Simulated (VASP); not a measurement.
# ScIn3 (Pm-3m) in VASP: a series of runs

The runs below take ScIn3 through single point, with PBEsol.

Program: VASP 6.6.1. These are calculated values, not measurements. Logs are shortened: lines on timing, memory, paths and dates and some standing lists are left out, and cuts for length are marked.

### 1 The cell of the first run

It takes space group Pm-3m (No. 221, cubic). The conventional cell has a = 4.460 Å, b = 4.460 Å, c = 4.460 Å, α = 90.00°, β = 90.00°, γ = 90.00°. Within 4.1 Å of Sc (site symmetry m-3m) lie 12 In at 3.15 Å. Within 4.1 Å of In (site symmetry 4/mmm) lie 4 Sc at 3.15 Å and 8 In at 3.15 Å.

### 2 Single point, PBEsol

INCAR reads:

```
SYSTEM = ScIn3
PREC = Accurate ; ENCUT = 520
EDIFF = 1E-6 ; ISMEAR = -1
SIGMA = 0.1 ; LREAL = .FALSE.
LASPH = .TRUE. ; NELM = 80
ALGO = Normal ; ISIF = 2
LWAVE = .FALSE. ; LCHARG = .FALSE.
GGA = PS ; NBANDS = 33
```

KPOINTS reads:

```
Automatic mesh
0
G
  5 5 5
  0 0 0
```

POSCAR reads:

```
ScIn3
1.0
    4.4600000000      0.0000000000      0.0000000000
    0.0000000000      4.4600000000      0.0000000000
    0.0000000000      0.0000000000      4.4600000000
Sc In
1 3
Direct
    0.0000000000      0.0000000000      0.0000000000
    0.0000000000      0.5000000000      0.5000000000
    0.5000000000      0.0000000000      0.5000000000
    0.5000000000      0.5000000000      0.0000000000
```

Potentials or basis: VASP PAW PBE potentials, release 64 (Sc_sv, In_d).

Command:

```bash
$ cat potpaw_PBE.64/Sc_sv/POTCAR potpaw_PBE.64/In_d/POTCAR > POTCAR
$ mpirun -np 1 vasp_std > vasp.out
```

OUTCAR:

```text
SYSTEM = ScIn3
   PREC = Accurate
   ENCUT = 520
   EDIFF = 1E-6
   ISMEAR = -1
   LREAL = .FALSE.
   LASPH = .TRUE.
   NELM = 80
   ISIF = 2
   GGA = PS

 ion  position               nearest neighbor table
   1  0.000  0.000  0.000-   2 3.15   3 3.15   4 3.15   2 3.15   3 3.15   2 3.15   4 3.15   2 3.15
                             3 3.15   4 3.15   3 3.15   4 3.15
   2  0.000  0.500  0.500-   1 3.15   3 3.15   4 3.15   1 3.15   4 3.15   1 3.15   3 3.15   1 3.15
                             3 3.15   4 3.15   4 3.15   3 3.15
   3  0.500  0.000  0.500-   1 3.15   2 3.15   4 3.15   1 3.15   4 3.15   2 3.15   4 3.15   4 3.15
                             1 3.15   2 3.15   1 3.15   2 3.15
   4  0.500  0.500  0.000-   1 3.15   2 3.15   3 3.15   2 3.15   3 3.15   1 3.15   3 3.15   3 3.15
                             1 3.15   2 3.15   2 3.15   1 3.15

  LATTYP: Found a simple cubic cell.
 ALAT       =     4.4600000000

  Lattice vectors:

 A1 = (   4.4600000000,   0.0000000000,   0.0000000000)
 A2 = (   0.0000000000,   4.4600000000,   0.0000000000)
 A3 = (   0.0000000000,   0.0000000000,   4.4600000000)

Analysis of symmetry for initial positions (statically):
=====================================================================
 Subroutine PRICEL returns:
 Original cell was already a primitive cell.

 Routine SETGRP: Setting up the symmetry group for a
 simple cubic supercell.

 Subroutine GETGRP returns: Found 48 space group operations
 (whereof 48 operations were pure point group operations)
 out of a pool of 48 trial point group operations.

The static configuration has the point symmetry O_h .

Analysis of symmetry for dynamics (positions and initial velocities):
=====================================================================
 Subroutine PRICEL returns:
 Original cell was already a primitive cell.

 Routine SETGRP: Setting up the symmetry group for a
 simple cubic supercell.

 Subroutine GETGRP returns: Found 48 space group operations
 (whereof 48 operations were pure point group operations)
 out of a pool of 48 trial point group operations.

The dynamic configuration has the point symmetry O_h .

 Subroutine INISYM returns: Found 48 space group operations
 (whereof 48 operations are pure point group operations),
 and found     1 'primitive' translations

----------------------------------------------------------------------------------------

                                     Primitive cell

  volume of cell :      88.7165

  direct lattice vectors                    reciprocal lattice vectors
     4.460000000  0.000000000  0.000000000     0.224215247  0.000000000  0.000000000
     0.000000000  4.460000000  0.000000000     0.000000000  0.224215247  0.000000000
     0.000000000  0.000000000  4.460000000     0.000000000  0.000000000  0.224215247

  length of vectors
     4.460000000  4.460000000  4.460000000     0.224215247  0.224215247  0.224215247

  position of ions in fractional coordinates (direct lattice)
     0.000000000  0.000000000  0.000000000
     0.000000000  0.500000000  0.500000000
     0.500000000  0.000000000  0.500000000
     0.500000000  0.500000000  0.000000000

  ion indices of the primitive-cell ions
   primitive index   ion index
                 1           1
                 2           2
                 3           3
                 4           4

----------------------------------------------------------------------------------------

 KPOINTS: Automatic mesh

Automatic generation of k-mesh.
 Grid dimensions read from file:
 generate k-points for:    5    5    5

 Generating k-lattice:

  Cartesian coordinates                     Fractional coordinates (reciprocal lattice)
     0.044843049  0.000000000  0.000000000     0.200000000  0.000000000  0.000000000
     0.000000000  0.044843049  0.000000000     0.000000000  0.200000000  0.000000000
     0.000000000  0.000000000  0.044843049     0.000000000  0.000000000  0.200000000

  Length of vectors
     0.044843049  0.044843049  0.044843049

  Shift w.r.t. Gamma in fractional coordinates (k-lattice)
     0.000000000  0.000000000  0.000000000

 Subroutine IBZKPT returns following result:
 ===========================================

 Found     10 irreducible k-points:

 Following reciprocal coordinates:
            Coordinates               Weight
  0.000000  0.000000  0.000000      1.000000
  0.200000  0.000000  0.000000      6.000000
  0.400000  0.000000  0.000000      6.000000
  0.200000  0.200000  0.000000     12.000000
  0.400000  0.200000  0.000000     24.000000
  0.400000  0.400000  0.000000     12.000000
  0.200000  0.200000  0.200000      8.000000
  0.400000  0.200000  0.200000     24.000000
  0.400000  0.400000  0.200000     24.000000
  0.400000  0.400000  0.400000      8.000000
   k-points           NKPTS =     10   k-points in BZ     NKDIM =     10   number of bands    NBANDS=     33
   number of dos      NEDOS =    301   number of ions     NIONS =      4
   total plane-waves  NPLWV =  46656
   dimension x,y,z NGX =    36 NGY =   36 NGZ =   36
   dimension x,y,z NGXF=    72 NGYF=   72 NGZF=   72
   ions per type =               1   3
   NGX,Y,Z   is equivalent  to a cutoff of  13.42, 13.42, 13.42 a.u.
   NGXF,Y,Z  is equivalent  to a cutoff of  26.84, 26.84, 26.84 a.u.
 SYSTEM =  ScIn3
   PREC   = accura    normal or accurate (medium, high low for compatibility)
   ISTART =      0    job   : 0-new  1-cont  2-samecut
   ICHARG =      2    charge: 1-file 2-atom 10-const
   ISPIN  =      1    spin polarized calculation?
   LNONCOLLINEAR =      F non collinear calculations
   LSORBIT =      F    spin-orbit coupling
   LASPH  =      T    aspherical Exc in radial PAW
   ENCUT  =  520.0 eV  38.22 Ry    6.18 a.u.   8.29  8.29  8.29*2*pi/ulx,y,z
   NELM   =     80;   NELMIN=  2; NELMDL= -5     # of ELM steps
   EDIFF  = 0.1E-05   stopping-criterion for ELM
   LREAL  =      F    real-space projection
   EDIFFG = 0.1E-04   stopping-criterion for IOM
   NSW    =      0    number of steps for IOM
   IBRION =     -1    ionic relax: 0-MD 1-quasi-New 2-CG
   NFREE  =      0    steps in history (QN), initial steepest desc. (CG)
   ISIF   =      2    stress and relaxation
   ISYM   =      2    0-nonsym 1-usesym 2-fastsym
   POTIM  = 0.5000    time-step for ionic-motion
   TEBEG  =    0.0;   TEEND  =   0.0 temperature during run
   PSTRESS=    0.0 pullay stress
   NELECT =      50.0000    total number of electrons
   NUPDOWN=      -1.0000    fix difference up-down
   EMIN   =  10.00;   EMAX   =-10.00  energy-range for DOS
   EFERMI =   0.00;   METHOD = LEGACY
   ISMEAR =    -1;   SIGMA  =   0.10  broadening in eV -4-tet -1-fermi 0-gaus
   EFERMI_NEDOS =   21; number of points for ismear=-14 and -15
   IALGO  =     38    algorithm
   IMIX   =      4    mixing-type and parameters
     AMIX     =   0.40;   BMIX     =  1.00
     AMIX_MAG =   1.60;   BMIX_MAG =  1.00
  volume/ion in A,a.u.               =      22.18       149.67
  Fermi-wavevector in a.u.,A,eV,Ry     =   1.352270  2.555419 24.880066  1.828633
  Thomas-Fermi vector in A             =   2.479622
   LORBIT       =      0    0 simple, 1 ext, 2 COOP (PROOUT), +10 PAW based schemes
   GGA     = PS    functional components
   LHFCALC =     F    Hartree Fock is set to
   AEXX    =    0.0000 exact exchange contribution
   IVDW    =     0    specifies the selected vdW correction
   LEPSILON=     F    determine dielectric tensor
   LRPA    =     F    only Hartree local field effects (RPA)
 non-spin polarized calculation
  energy-cutoff  :      520.00
  volume of cell :       88.72
 maximum number of plane-waves:      2408
 NGX is ok and might be reduce to    36
   NGX = 17   NGY = 17   NGZ = 17

 number of electron      50.0000012 magnetization

 Free energy of the ion-electron system (eV)
  ---------------------------------------------------
  ext. energy  EPLUGINS =         0.00000000
  ---------------------------------------------------
  free energy    TOTEN  =       -17.07644433 eV

  energy without entropy =      -17.01291678  energy(sigma->0) =      -17.04468056

 E-fermi :   8.1293     XC(G=0): -11.0187

 val. band max:        7.9484738031   @ k =   0.4000   0.0000   0.0000
 cond. band min:       8.2407675544   @ k =   0.2000   0.2000   0.0000
 fundamental gap:      0.2922937513
 Fermi energy:         8.1292835373

 k-point     1 :       0.0000    0.0000    0.0000
  band No.  band energies     occupation
      1     -41.4787      2.00000
      2     -20.2214      2.00000
      3     -20.2214      2.00000
      4     -20.2214      2.00000
      5      -6.7835      2.00000
      6      -6.7646      2.00000
[... 25 lines left out ...]
     32      12.6823      0.00000
     33      12.6823      0.00000

 k-point     2 :       0.2000    0.0000    0.0000
  band No.  band energies     occupation
      1     -41.4786      2.00000
      2     -20.2254      2.00000
      3     -20.2216      2.00000
      4     -20.2216      2.00000
      5      -6.7507      2.00000
      6      -6.7316      2.00000
[... 25 lines left out ...]
     32      12.6281      0.00000
     33      12.6281      0.00000

 k-point     3 :       0.4000    0.0000    0.0000
  band No.  band energies     occupation
      1     -41.4784      2.00000
      2     -20.2318      2.00000
      3     -20.2218      2.00000
      4     -20.2218      2.00000
      5      -6.7259      2.00000
      6      -6.6213      2.00000
[... 25 lines left out ...]
     32      11.5429      0.00000
     33      11.6663      0.00000

 k-point     4 :       0.2000    0.2000    0.0000
  band No.  band energies     occupation
      1     -41.4785      2.00000
      2     -20.2258      2.00000
      3     -20.2247      2.00000
      4     -20.2217      2.00000
      5      -6.7087      2.00000
      6      -6.7028      2.00000
[... 25 lines left out ...]
     32      12.8074      0.00000
     33      13.1189      0.00000

 k-point     5 :       0.4000    0.2000    0.0000
  band No.  band energies     occupation
      1     -41.4783      2.00000
      2     -20.2312      2.00000
      3     -20.2250      2.00000
      4     -20.2219      2.00000
      5      -6.6732      2.00000
      6      -6.6083      2.00000
[... 25 lines left out ...]
     32      12.0698      0.00000
     33      13.1828      0.00000

 k-point     6 :       0.4000    0.4000    0.0000
  band No.  band energies     occupation
      1     -41.4781      2.00000
      2     -20.2304      2.00000
      3     -20.2300      2.00000
      4     -20.2221      2.00000
      5      -6.5859      2.00000
      6      -6.5621      2.00000
[... 25 lines left out ...]
     32      12.4761      0.00000
     33      12.6626      0.00000

 k-point     7 :       0.2000    0.2000    0.2000
  band No.  band energies     occupation
      1     -41.4784      2.00000
      2     -20.2261      2.00000
      3     -20.2246      2.00000
      4     -20.2246      2.00000
      5      -6.7135      2.00000
      6      -6.6407      2.00000
[... 25 lines left out ...]
     32      12.8131      0.00000
     33      12.8131      0.00000

 k-point     8 :       0.4000    0.2000    0.2000
  band No.  band energies     occupation
      1     -41.4782      2.00000
      2     -20.2306      2.00000
      3     -20.2253      2.00000
      4     -20.2244      2.00000
      5      -6.6648      2.00000
      6      -6.5832      2.00000
[... 25 lines left out ...]
     32      12.4336      0.00000
     33      13.1658      0.00000

 k-point     9 :       0.4000    0.4000    0.2000
  band No.  band energies     occupation
      1     -41.4781      2.00000
      2     -20.2298      2.00000
      3     -20.2294      2.00000
      4     -20.2246      2.00000
      5      -6.6194      2.00000
      6      -6.5598      2.00000
[... 25 lines left out ...]
     32      12.3026      0.00000
     33      13.4422      0.00000

 k-point    10 :       0.4000    0.4000    0.4000
  band No.  band energies     occupation
      1     -41.4779      2.00000
      2     -20.2290      2.00000
      3     -20.2284      2.00000
      4     -20.2284      2.00000
      5      -6.6343      2.00000
      6      -6.5864      2.00000
[... 25 lines left out ...]
     32      11.2839      0.00000
     33      16.3332      0.00000

------------------------ aborting loop because EDIFF is reached ----------------------------------------

  FORCE on cell =-STRESS in cart. coord.  units (eV):
  Direction    XX          YY          ZZ          XY          YZ          ZX
  --------------------------------------------------------------------------------------
  -------------------------------------------------------------------------------------
  Total       -0.2207875     -0.2207875     -0.2207875      0.0000000      0.0000000     -0.0000000
  in kB       -3.9873143     -3.9873143     -3.9873143      0.0000000      0.0000000     -0.0000000
  external PRESSURE =      -3.9873143 kB  Pullay stress =       0.0000000 kB

 VOLUME and BASIS-vectors are now :
 -----------------------------------------------------------------------------
  energy-cutoff  :      520.00
  volume of cell :       88.72
      direct lattice vectors                 reciprocal lattice vectors
     4.460000000  0.000000000  0.000000000     0.224215247  0.000000000  0.000000000
     0.000000000  4.460000000  0.000000000     0.000000000  0.224215247  0.000000000
     0.000000000  0.000000000  4.460000000     0.000000000  0.000000000  0.224215247

 POSITION                                       TOTAL-FORCE (eV/Angst)
 -----------------------------------------------------------------------------------
      0.00000      0.00000      0.00000         0.000000      0.000000      0.000000
      0.00000      2.23000      2.23000         0.000000      0.000000      0.000000
      2.23000      0.00000      2.23000         0.000000      0.000000      0.000000
      2.23000      2.23000      0.00000         0.000000      0.000000      0.000000
 -----------------------------------------------------------------------------------
    total drift:                                0.000000      0.000000      0.000000

  FREE ENERGIE OF THE ION-ELECTRON SYSTEM (eV)
  ---------------------------------------------------
  free  energy   TOTEN  =       -17.0764443326 eV

  energy  without entropy=      -17.0129167787  energy(sigma->0) =      -17.04468056
```

Run time: 30 s. Hardware: 1 thread of Intel Xeon Platinum 8259CL at 2.50GHz (Skylake/Cascade Lake), shared host; peak memory 0.21 GiB.

Results:

- Free energy: -17.0764 eV
- Pressure: -0.4 GPa
- Band gap on the k mesh: zero (bands 25 and 26 overlap by 2.17 eV)

Caveat: the PAW data sets were made with another functional, which shifts forces and pressure a little; spin-orbit coupling is left out, which moves the levels of the heavy elements.

### 3 Single point, PBEsol

This run uses another cell than the first one, of 22.62 Å³/atom.

INCAR reads:

```
ALGO     = Normal         # electronic algorithm
EDIFF    = 1E-6           # SCF threshold, eV
ENCUT    = 520            # plane-wave cutoff, eV
GGA      = PS             # functional
ISIF     = 2              # what is computed and relaxed
ISMEAR   = -1             # smearing method
LASPH    = T              # aspherical terms in the spheres
LCHARG   = T              # write CHGCAR
LELF     = T              # ELF
LREAL    = F              # projectors in reciprocal space
LVHAR    = T            
LWAVE    = F              # write WAVECAR
NBANDS   = 33             # bands
NELM     = 60             # most SCF steps
PREC     = Accurate       # precision mode
SIGMA    = 0.1            # smearing width, eV
```

KPOINTS reads:

```
k-points
0
Gamma
  5 5 5
```

POSCAR reads:

```
ScIn3
1.0
    4.4895372846      0.0000000000      0.0000000000
    0.0000000000      4.4895372846      0.0000000000
    0.0000000000      0.0000000000      4.4895372846
Sc In
1 3
Direct
    0.0000000000      0.0000000000      0.0000000000
    0.0000000000      0.5000000000      0.5000000000
    0.5000000000      0.0000000000      0.5000000000
    0.5000000000      0.5000000000      0.0000000000
```

Potentials or basis: VASP PAW PBE potentials, release 64 (Sc_sv, In_d).

Command:

```bash
$ cat potpaw_PBE.64/Sc_sv/POTCAR potpaw_PBE.64/In_d/POTCAR > POTCAR
$ mpirun -np 1 vasp_std > vasp.out
```

Run time: 30 s. Hardware: 1 thread of Intel Xeon Platinum 8259CL at 2.50GHz (Skylake/Cascade Lake), shared host; peak memory 0.21 GiB.

It converged, with:

| Quantity | Value |
| --- | --- |
| Free energy | -17.0663 eV |
| Pressure | -1.6 GPa |
| Band gap on the k mesh | zero (bands 25 and 26 overlap by 2.11 eV) |

Levels at points of the mesh, in eV from the Fermi level:
```csv
k point,band 22,band 23,band 24,band 25,band 26,band 27,band 28,band 29
"(0.00, 0.00, 0.00)",-2.51,-1.84,-1.84,-1.84,1.40,1.40,1.40,2.49
```

Caveat: the PAW data sets were made with another functional, which shifts forces and pressure a little; spin-orbit coupling is left out, which moves the levels of the heavy elements.
